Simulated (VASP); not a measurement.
## MnPt: energy above the fitted minimum against volume, fitted and tested on a withheld row

System: MnPt, 2 Mn and 2 Pt in the cell, space group P4/mmm. From the study “MnPt: structure and properties in VASP”.

Method: Birch-Murnaghan fit, PBEsol with D3(BJ); plane waves and PAW (VASP 6.6.1). Of 4 collinear starts at PBEsol + D3(BJ), the lowest ends antiferromagnetic, q = (1/2, 1/2, 0); experiment finds antiferromagnetic order below 970 K (arxiv:2003.11569), whose pattern may be longer, canted or incommensurate, which these cells can't show. Spin-orbit coupling is left out, and with elements this heavy it would split and shift bands near the Fermi level. The k-sampling is coarse for a metal, so the Fermi level, moments, pressures and the shape of the cell carry errors. Only a few collinear orders were tried, on the cell as listed. Modes at Γ alone can't show that the crystal is stable at other wave vectors.

The table, with one value held back:

| volume (Å³/atom) | energy above the fitted minimum (eV/atom) |
| --- | --- |
| 12.704 | 0.04278 |
| 12.975 | 0.01915 |
| 13.245 | 0.00533 |
| 13.515 | 0.00016 |
| 13.786 | 0.00249 |
| 14.056 | 0.01174 |
| 14.326 | ? |

Choose a law, fit it, and give the withheld energy above the fitted minimum (volume = 14.326 Å³/atom).

**Law.** Energy against volume follows the Birch–Murnaghan form, which is a polynomial in the Eulerian strain: third order, a cubic in t = (V/13.515)^(−2/3) − 1. In symbols, E = c0 + c1 t + c2 t² + c3 t³, with energy above the fitted minimum in eV/atom.

**Fit.** Least squares on 6 rows gives c0 = 1.1269e-4, c1 = 0.0948027, c2 = 21.3545 and c3 = 10.5339.

| volume (Å³/atom) | t | computed | fit | computed − fit |
| --- | --- | --- | --- | --- |
| 12.704 | 0.042118 | 0.04278 | 0.042775 | 0.000005 |
| 12.975 | 0.027557 | 0.01915 | 0.019162 | -0.000012 |
| 13.245 | 0.013544 | 0.00533 | 0.005340 | -0.000010 |
| 13.515 | 0 | 0.00016 | 0.000113 | 0.000047 |
| 13.786 | -0.013148 | 0.00249 | 0.002534 | -0.000044 |
| 14.056 | -0.025827 | 0.01174 | 0.011727 | 0.000013 |

The slope vanishes at t = -0.002223, so the minimum lies at V = 13.515 × (1 + t)^(−3/2) = 13.56 Å³/atom. There B = V d²E/dV² = (4/9)(1 + t)² (d²E/dt²) / V = 223 GPa.

**Prediction.** At volume = 14.326 Å³/atom, t = -0.038106, so the law predicts 0.026925 eV/atom. The computed value is 0.02698 eV/atom, 0.000055 above the prediction. The row lies beyond the fitted rows, so this is an extrapolation. The miss is 2 times the rms residual of the fit, 0.000028.

Wall times in the study that this comes from, which may hold more runs than are used here (VASP, PBEsol+D3(BJ), spin-polarised, MnPt, cutoff 400 eV), all on 4 MPI ranks of Intel Xeon 6975P-C (Granite Rapids), shared host:

| run | atoms | k-mesh | runs | wall time |
| --- | --- | --- | --- | --- |
| SCF | 2 | 8×8×6 | 1 | 6.6 s |
| SCF | 4 | 8×8×3 | 1 | 11 s |
| SCF | 4 | 8×8×8 | 1 | 33 s |
| SCF | 4 | 8×8×6 | 1 | 27 s |
| cell relaxation | 4 | 7×7×5 | 2 | 24 s to 1.7 min each |
| SCF | 4 | 7×7×5 | 7 | 12 to 14 s each |
| SCF and bands | 4 | 7×7×5 | 1 | 42 s |
| SCF and DOS | 4 | 10×10×8 | 1 | 45 s |
| finite displacements | 4 | 14×14×11 | 1 | 9.3 min |

[Hosts, paths, dates, database ids (printed as entryN), source tags and the programs' standing remarks are cut or masked in the printed files.]

[A measured line is paired with the nearest computed mode of its activity, which favours agreement.]

[In band tables of VASP the shares of atoms and orbitals are scaled to a sum of 1 inside the atoms' spheres.]
